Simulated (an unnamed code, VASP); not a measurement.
# SnS2 (Berndtite-2T) in two plane-wave programs, part 3 of 3

Wanted: the spread between two codes on one cell, functional and k mesh. The cell is taken from a series of runs on this material, whose earlier steps may have relaxed, scaled, displaced or heated it; both programs get it as it stands.

VASP 6.6.1 and the unnamed code.

So far: The starting structure; VASP: zone-centre phonons, LDA.

### Step 3. The unnamed code: zone-centre phonons, LDA

Level of this step: the unnamed code beside VASP: Kohn-Sham DFT, plane waves, LDA (unnamed code).

The unnamed code runs on its default PAW (the set named soft_2) files.

The same cell, functional (in two slightly different forms) and mesh now go to the unnamed code, which takes its cutoff from its data sets.

Input file input.yaml:

```yaml
crystal:
  lattice:
    - [3.6320769973, 0.0, 0.0]
    - [-1.8160384986, 3.1454709481, 0.0]
    - [0.0, 0.0, 5.6993395949]
  atoms:
    - { symbol: Sn, position: [0.0, 0.0, 0.0] }
    - { symbol: S, position: [0.3333333333, 0.6666666667, 0.2574430026] }
    - { symbol: S, position: [0.6666666667, 0.3333333333, 0.7425569974] }
kpoints:
  mp_grid: { grid: [9, 9, 4] }
hamiltonian:
  xc: lda
scf:
  occupations: { method: fixed }
output:
  eigenvalues: true
phonons:
  method: dfpt
  qmesh: [3, 3, 2]
  temperatures: { t_max: 1000, t_step: 50 }
  qpath:
    path:
      - [[0.0, 0.0, 0.0], [0.5, 0.0, 0.0], [0.33333333, 0.33333333, 0.0], [0.0, 0.0, 0.0], [0.0, 0.0, 0.5], [0.5, 0.0, 0.5], [0.33333333, 0.33333333, 0.5], [0.0, 0.0, 0.5]]
      - [[0.5, 0.0, 0.5], [0.5, 0.0, 0.0]]
      - [[0.33333333, 0.33333333, 0.5], [0.33333333, 0.33333333, 0.0]]
    npoints: 10
```

Started as:

```sh
> dft run input.yaml --threads 4 --pin off --max-ram 14336MiB --backend cpu --events-out ev --progress --plain --runs-dir out
```

Numbers of over 12 decimals in the logs are rounded to 6 here.

Output:

```text
Warning: phonons: the dynamical matrix that this run interpolates holds no multipole term above the dipole-dipole one, and a site of this crystal is no centre of inversion, so its interpolated transverse optical and acoustic branches and sound speeds can stay off near Gamma, and the density of states and the thermodynamics with them. What a run solves at a wave vector of phonons.qpoints, Gamma apart, where the deck admits one, is free of this, and under fd what a larger phonons.supercell samples
Engine: dft, aarch64-unknown-linux-gnu
Pseudopotentials: kind: paw
Pseudopotential: Sn, paw, valence charge 14, recommended cutoff 420 eV (normal), Sn.paw
Pseudopotential: S, paw, valence charge 6, recommended cutoff 420 eV (normal), S.paw
Functional definition: SPW92
  exchange = slater_x
  correlation = pw_c
Crystal: 3 atoms, lattice volume = 65.113 Å³
Basis set: ecut = 420 eV, 1243 PW (Γ), exchange–correlation on 50×50×80 points (8 copies of the dense FFT grid, shifted against one another)
Bands: 17, of which v1, the nominal top of the filled ones, is band 13 counted from 1 (12 counted from 0)
Symmetry: 12 space group operations
k-points: 43 of 324
Non-local potential: Sn, projectors of the file, l = 0: 2, l = 1: 2, l = 2: 2, l = 3: 2
Non-local potential: S, projectors of the file, l = 0: 2, l = 1: 2, l = 2: 2
PAW form: soft (Blöchl's): semilocal exchange-correlation on the pseudo side does not see the compensation charge
PAW frozen core: Sn, regenerated for the run's functional, and the local potential with it (the file was generated under x = pbe(κ = 0.804, μ = 0.219515), c = pbe(β = 0.066725))
PAW frozen core: S, regenerated for the run's functional, and the local potential with it (the file was generated under x = pbe(κ = 0.804, μ = 0.219515), c = pbe(β = 0.066725))
PAW one-centre angular grid: Sn, 590 points (default); XC on 64 Gauss nodes
PAW one-centre angular grid: S, 110 points (default); XC on 64 Gauss nodes
Initial density: superposition of atomic densities (neutral atoms: chi_scale 0, normalization atom), corrected by the library's trained network
Initial wavefunctions: pseudopotential atomic-orbital guess
Functional: x = slater, c = lda
SCF iter   1: F=—  HF=-7619.814104 eV  |F-HF|=—  |Δ(HF+E_count)|=         —  Δρ=7.67e-3  dr2=3.90e-2  ethr=1.77e-3  ⟨swp⟩=5.0  Hψ=3451  notcnv=0  defer=79
preconditioner: auto → Resta (q_TF=auto, 2.341 Å⁻¹)  ε∞=3.2  [insulator: Δε(μ)=1.037 eV  Ē_g=15.988 eV  n_scr=22 (ndim 8)  ℏωp=23.5 eV  f_vac=0.014  ε∞_Penn≈3.2]
SCF iter   2: F=—  HF=-7619.802260 eV  |F-HF|=—  |Δ(HF+E_count)|=   1.18e-2  Δρ=3.50e-3  dr2=5.29e-3  ethr=1.50e-4  ⟨swp⟩=2.0  Hψ=1178  notcnv=0  defer=83
SCF iter   3: F=—  HF=-7619.800662 eV  |F-HF|=—  |Δ(HF+E_count)|=   1.60e-3  Δρ=7.10e-4  dr2=2.58e-4  ethr=2.03e-5  ⟨swp⟩=2.0  Hψ=1379  notcnv=0  defer=83
SCF iter   4: F=—  HF=-7619.800601 eV  |F-HF|=—  |Δ(HF+E_count)|=   6.07e-5  Δρ=2.05e-4  dr2=2.38e-5  ethr=9.94e-7  ⟨swp⟩=2.0  Hψ=1141  notcnv=0  defer=83
SCF iter   5: F=—  HF=-7619.800600 eV  |F-HF|=—  |Δ(HF+E_count)|=   1.54e-6  Δρ=3.83e-5  dr2=1.21e-6  ethr=9.17e-8  ⟨swp⟩=2.3  Hψ=1295  notcnv=0  defer=5
SCF iter   6: F=—  HF=-7619.800602 eV  |F-HF|=—  |Δ(HF+E_count)|=   1.96e-6  Δρ=1.05e-5  dr2=7.85e-8  ethr=4.67e-9  ⟨swp⟩=2.1  Hψ=1209  notcnv=0
SCF iter   7: F=—  HF=-7619.800602 eV  |F-HF|=—  |Δ(HF+E_count)|=   2.48e-9  Δρ=2.26e-6  dr2=3.74e-9  ethr=3.02e-10  ⟨swp⟩=2.0  Hψ=1290  notcnv=0
SCF iter   8: F=—  HF=-7619.800602 eV  |F-HF|=—  |Δ(HF+E_count)|=  4.72e-10  Δρ=3.65e-7  dr2=1.29e-10  ethr=1.44e-11  ⟨swp⟩=2.0  Hψ=1290  notcnv=0
SCF iter   9: F=-7619.800602 eV  HF=-7619.800602 eV  |F-HF|=1.82e-12  |Δ(HF+E_count)|=  1.55e-11  Δρ=9.18e-8  dr2=6.50e-12  ethr=1.00e-12  ⟨swp⟩=8.3  Hψ=4445  notcnv=0
SCF 1 converged in 9 iterations: F = -7619.800602 eV  dr2 = 6.50e-12
  greatest PAW one-centre occupation: 0.994 electrons in one spin orbital (limit 2), on the Sn atom at site 0 (counted from 0), in its partial waves of l = 2
k-points: 95 of 324 (irreducible under 2 space group operations, time reversal used)
Initial density: read from a saved state, or passed on in memory by an earlier SCF of this step, an earlier step, the calling program or the single point that the run made first
iter 1 solved again at ethr=3.09e-7 eV; its pass at ethr=3.10e-3 eV (dr2=8.03e-5 eV) is discarded
SCF iter   1: F=—  HF=-7619.800601 eV  |F-HF|=—  |Δ(HF+E_count)|=         —  Δρ=4.78e-7  dr2=8.10e-11  ethr=3.09e-7  ⟨swp⟩=3.4  Hψ=12367  notcnv=0  defer=187
eigensolver tolerance schedule: the retry pair's looser diagonalisation over-reported the residual by 992012.47 of it (diagonalisation noise at an unbounded share of the residual, at the tolerance the schedule requests for it); recorded, not acted on — ethr = c·dr2/N_el stays at c = 1.0e-1
[...]
SCF 2 converged in 3 iterations: F = -7619.800602 eV  dr2 = 2.12e-11
NSCF: frozen V_eff on 4 k-points
DFPT response loops at Γ: preconditioner auto → Resta (q_TF=auto, 2.341 Å⁻¹)  ε∞=7.4 (no band partly filled); β = 1.00, the filter's whole step (`scf.mixing.beta` (0.50) is not read by the response loops at its default; to damp them type it under 1.00, their step now; it binds the ground state too); Broyden in place of MSR1
[...]
E sigma→0 (E₀):  -7619.800602 eV
Fermi energy:    7.053421 eV
--- Per-component energies (eV) ---
  E_band       = -110.612892
  E_kinetic    = 403.311853
  E_local      = -1498.464063  (includes V_loc(G=0)·N_el)
  E_nonlocal   = 33.370772
  E_hartree    = 799.584508
  E_xc         = -570.061355
  E_vxc        = -272.710308  (∫ρ·V_xc dr)
  E_paw        = -5138.372393  (= ΣΔE_a)
  E_vpaw       = -375.290132  (= ΣTr[D̂ρ^β])
  E_aug_tail   = 0.000002  (compensation charges beyond the density's cutoff)
  E_ewald      = -1649.901219
  E_core_change = 0.731293  (= ΣΔE_core)
  E_smearing   = -0.000000  (= −TS)
  E_closure    = 0.000000  (closes the sum)
  Σ components = -7619.800602   (vs F -7619.800602, Δ=0.00e0)
--- Band table (eV; the first three rows and the last of 43) ---
  k-point 0: bands = [... 9 lower, 6.2111, 6.4647, 6.4647, 7.0534, 8.6222, 10.3110, 12.1990, 12.1990]
  k-point 1: bands = [... 9 lower, 6.1340, 6.1340, 6.5803, 6.5803, 9.4559, 10.3735, 12.0123, 12.0123]
  k-point 2: bands = [... 9 lower, 6.0854, 6.0854, 6.6687, 6.6687, 9.9811, 10.4193, 11.8400, 11.8400]
  k-point 42: bands = [... 9 lower, 2.5787, 3.0754, 6.6363, 6.6363, 9.9561, 12.0027, 12.0027, 13.7266]
--- Phonons (Γ-DFPT): 4 representative perturbations + reference (Σ response iterations 12) ---
  ASR residual: 1.375e-4 → 0.000e0 eV/Å²; symmetrization residual: 5.465e-6 eV/Å²
  ASR residual per site (eV/Å²): 1.37e-4 2.59e-5 2.59e-5
  Γ frequencies (cm⁻¹): 0.00 0.00 0.00 206.22 206.22 212.78 212.78 307.20 336.41
  Unit cell's response to a homogeneous field: 3 representative field directions (Σ response iterations 15)
  ε∞ (high-frequency dielectric tensor):
        9.432679    -0.000000     0.000000
       -0.000000     9.432679     0.000000
        0.000000     0.000000     7.893638
  ε⁰ (static dielectric tensor): not given — the deck does not say what the cell's rigid motions are, and on a molecule in a box or a wire the rigid rotations would enter the sum over the modes at Γ. For a crystal or a slab, whose only rigid motions are the translations, set phonons.rigid_motions: translations.
  Born effective charges Z* (e; rows j = field, columns β = displacement):
    site 0:
         4.94086   -0.00000    0.00000
        -0.00000    4.94086    0.00000
         0.00000    0.00000    2.08332
    site 1:
        -2.47043    0.00000   -0.00000
         0.00000   -2.47043   -0.00000
        -0.00000   -0.00000   -1.04166
    site 2:
        -2.47043    0.00000   -0.00000
         0.00000   -2.47043   -0.00000
        -0.00000   -0.00000   -1.04166
  Z* charge neutrality: 3.820e-4 e pre-enforcement
  solved inside a basis spanned on the 9×9×4 k-mesh, on 14×14×8 k-points, its susceptibility summed on 18×18×10: ε∞ is read to err by 2.7e-2, Z* by 1.8e-2 e; Z* is corrected for what the basis lacks
  optical modes at Γ without the LO–TO term, one row a degenerate level:
      ω (cm⁻¹)  modes    IR ((D/Å)²/amu)
        206.22      2            27.0561
        212.78      2             0.0000
        307.20      1             0.0000
        336.41      1             2.4051
  optical modes at Γ + LO–TO along q̂ = [1.0000, 0.0000, 0.0000]:
      ω (cm⁻¹)  modes    IR ((D/Å)²/amu)
        206.22      1            13.5280
        212.78      2             0.0000
        299.17      1            13.5280
        307.20      1             0.0000
        336.41      1             2.4051
  optical modes at Γ + LO–TO along q̂ = [0.0000, 1.0000, 0.0000]:
      ω (cm⁻¹)  modes    IR ((D/Å)²/amu)
        206.22      1            13.5280
        212.78      2             0.0000
        299.17      1            13.5280
        307.20      1             0.0000
        336.41      1             2.4051
  optical modes at Γ + LO–TO along q̂ = [0.0000, 0.0000, 1.0000]:
      ω (cm⁻¹)  modes    IR ((D/Å)²/amu)
        206.22      2            27.0561
        212.78      2             0.0000
        307.20      1             0.0000
        350.93      1             2.4051
--- Phonons (arbitrary-q DFPT): 6 irreducible q on the 3×3×2 mesh ---
  q = [0.0000, 0.0000, 0.0000] (star 1, of the zone-centre solve; hermiticity 6.31e-7, symmetrization 3.41e-11): -0.00 -0.00 0.00 206.22 206.22 212.78 212.78 307.20 336.41
  q = [0.0000, 0.0000, -0.5000] (star 1, 4 solved perturbations in 276 linear systems a pass and spin channel, the states on 95 of 324 k-point pairs; hermiticity 6.63e-7, symmetrization 2.16e-7): 30.86 30.86 44.00 195.17 195.17 218.82 218.82 305.13 351.90
  q = [0.0000, 0.3333, 0.0000] (star 6, 6 solved perturbations on 180 of 324 k-point pairs; hermiticity 8.95e-7, symmetrization 8.89e-11): 59.29 83.97 149.29 185.45 242.26 263.06 272.68 293.29 310.89
  q = [0.0000, 0.3333, -0.5000] (star 6, 6 solved perturbations on 180 of 324 k-point pairs; hermiticity 8.95e-7, symmetrization 7.87e-11): 55.92 84.84 147.51 204.07 234.37 255.11 268.11 295.40 309.52
  q = [0.3333, 0.3333, 0.0000] (star 2, 4 solved perturbations in 476 linear systems a pass and spin channel, the states on 171 of 324 k-point pairs; hermiticity 1.18e-6, symmetrization 4.74e-8): 65.19 141.76 141.76 232.56 253.14 253.14 273.91 295.08 295.08
  q = [0.3333, 0.3333, -0.5000] (star 2, 4 solved perturbations in 476 linear systems a pass and spin channel, the states on 171 of 324 k-point pairs; hermiticity 8.38e-7, symmetrization 4.24e-8): 71.98 144.37 144.37 233.91 233.91 248.24 270.14 301.13 301.13
  sum rule: each row above includes the acoustic sum rule's correction from the zone centre's row sums; it moved no ω² by more than (0.56 cm⁻¹)²
  mesh force constants: q→R imaginary residual 0.00e0; ASR residual 1.375e-4 → 0.000e0 eV/Å²; symmetrization residual 8.882e-15 eV/Å²
  interpolated dispersion: 94 rows × 9 modes
  density of states and harmonic sums: on the 21×21×12 q-mesh, interpolated from the force constants of a 3×3×2 supercell (with the dipole–dipole term)
  largest difference from the sums on the solved wave vectors: F 4.32e-2 eV, S 5.65e-5 and C_V 1.33e-5 eV/K
  zero-point energy: 0.114773 eV/cell   skipped modes (ω ≤ 0): 10, of them read as no rigid motion or as one in doubt: 7 (1.134e-2 modes/cell left out, lowest -10.96 cm⁻¹)   left out of the sums: 1.32e-3 of the cell's modes: C_V's classical limit lies that fraction below 3 k_B per atom; for a crystal, a wire or a layer, F and S can be off by more, and a phonons.interpolated_qmesh denser along its periods is the remedy for the sampling
[key lines of the parts left out:]
SCF converged after 9 iterations
Free energy (F): -7619.800602 eV
```

The job ended after 2.8 min (4 threads of Arm Neoverse V1, shared host; peak memory 1.7 GiB).

### Step 4. Differences

Known differences besides the potentials themselves: the two LDA forms differ slightly; fixed occupations in the unnamed code, narrow Gaussian smearing in VASP; VASP's run holds the zone centre alone; VASP's response is taken on the typed mesh, the unnamed code refines its own for the field response alone; the cutoff is 420 eV in the unnamed code and 500 eV in VASP; VASP's log shows a relativistic correction to its local exchange, the unnamed code's none. Total energies have different zeros and are not compared.

Compared:

| quantity | unnamed code | VASP | difference |
| --- | --- | --- | --- |
| ε∞ xx | 9.43 | 9.40 | +0.38 % |
| ε∞ yy | 9.43 | 9.40 | +0.38 % |
| ε∞ zz | 7.89 | 7.83 | +0.80 % |
| Born charge of Sn1 (mean of the diagonal) (e) | 3.99 | 3.99 | 0.00 |
| Born charge of S2 (mean of the diagonal) (e) | -1.99 | -1.99 | 0.00 |
| optical mode 1 to 2 (cm⁻¹) | 206.2 | 206.0 | +0.12 % |
| optical mode 3 to 4 (cm⁻¹) | 212.8 | 212.3 | +0.23 % |
| optical mode 5 (cm⁻¹) | 307.2 | 307.8 | -0.20 % |
| optical mode 6 (cm⁻¹) | 336.4 | 337.4 | -0.30 % |

Modes are paired by rising frequency, not by their patterns, so a pair may set unlike modes beside each other; they are those without the splitting of longitudinal modes.

### Step 5. Outcome

```
r.m.s. difference of the optical zone-centre modes, each program's sorted by frequency (zone-centre phonons, LDA) : 0.58 cm⁻¹
difference in ε∞ zz (zone-centre phonons, LDA)                                                                    : +0.8 %
```

What this shows: The r.m.s. difference of the optical zone-centre modes, each program's sorted by frequency is 0.58 cm⁻¹ (zone-centre phonons, LDA). Among the rows given in per cent, the largest difference of the zone-centre phonons, LDA pair is in ε∞ zz, +0.8 %. How closely two codes agree says nothing of how well the functional describes the real material.

[Lines on the potential files, build, host, timing and source positions are cut from VASP's logs without a mark.]

[Logs are printed without paths, hosts, clocks, repeated set-up lines and the standing remarks that a program may print on its own settings, such as how far it seeks lower states.]

[Hosts, paths, dates, database ids (printed as entryN), source tags and the programs' standing remarks are cut or masked in the printed files.]

[VASP runs that did not converge can be left out without a line of their own.]
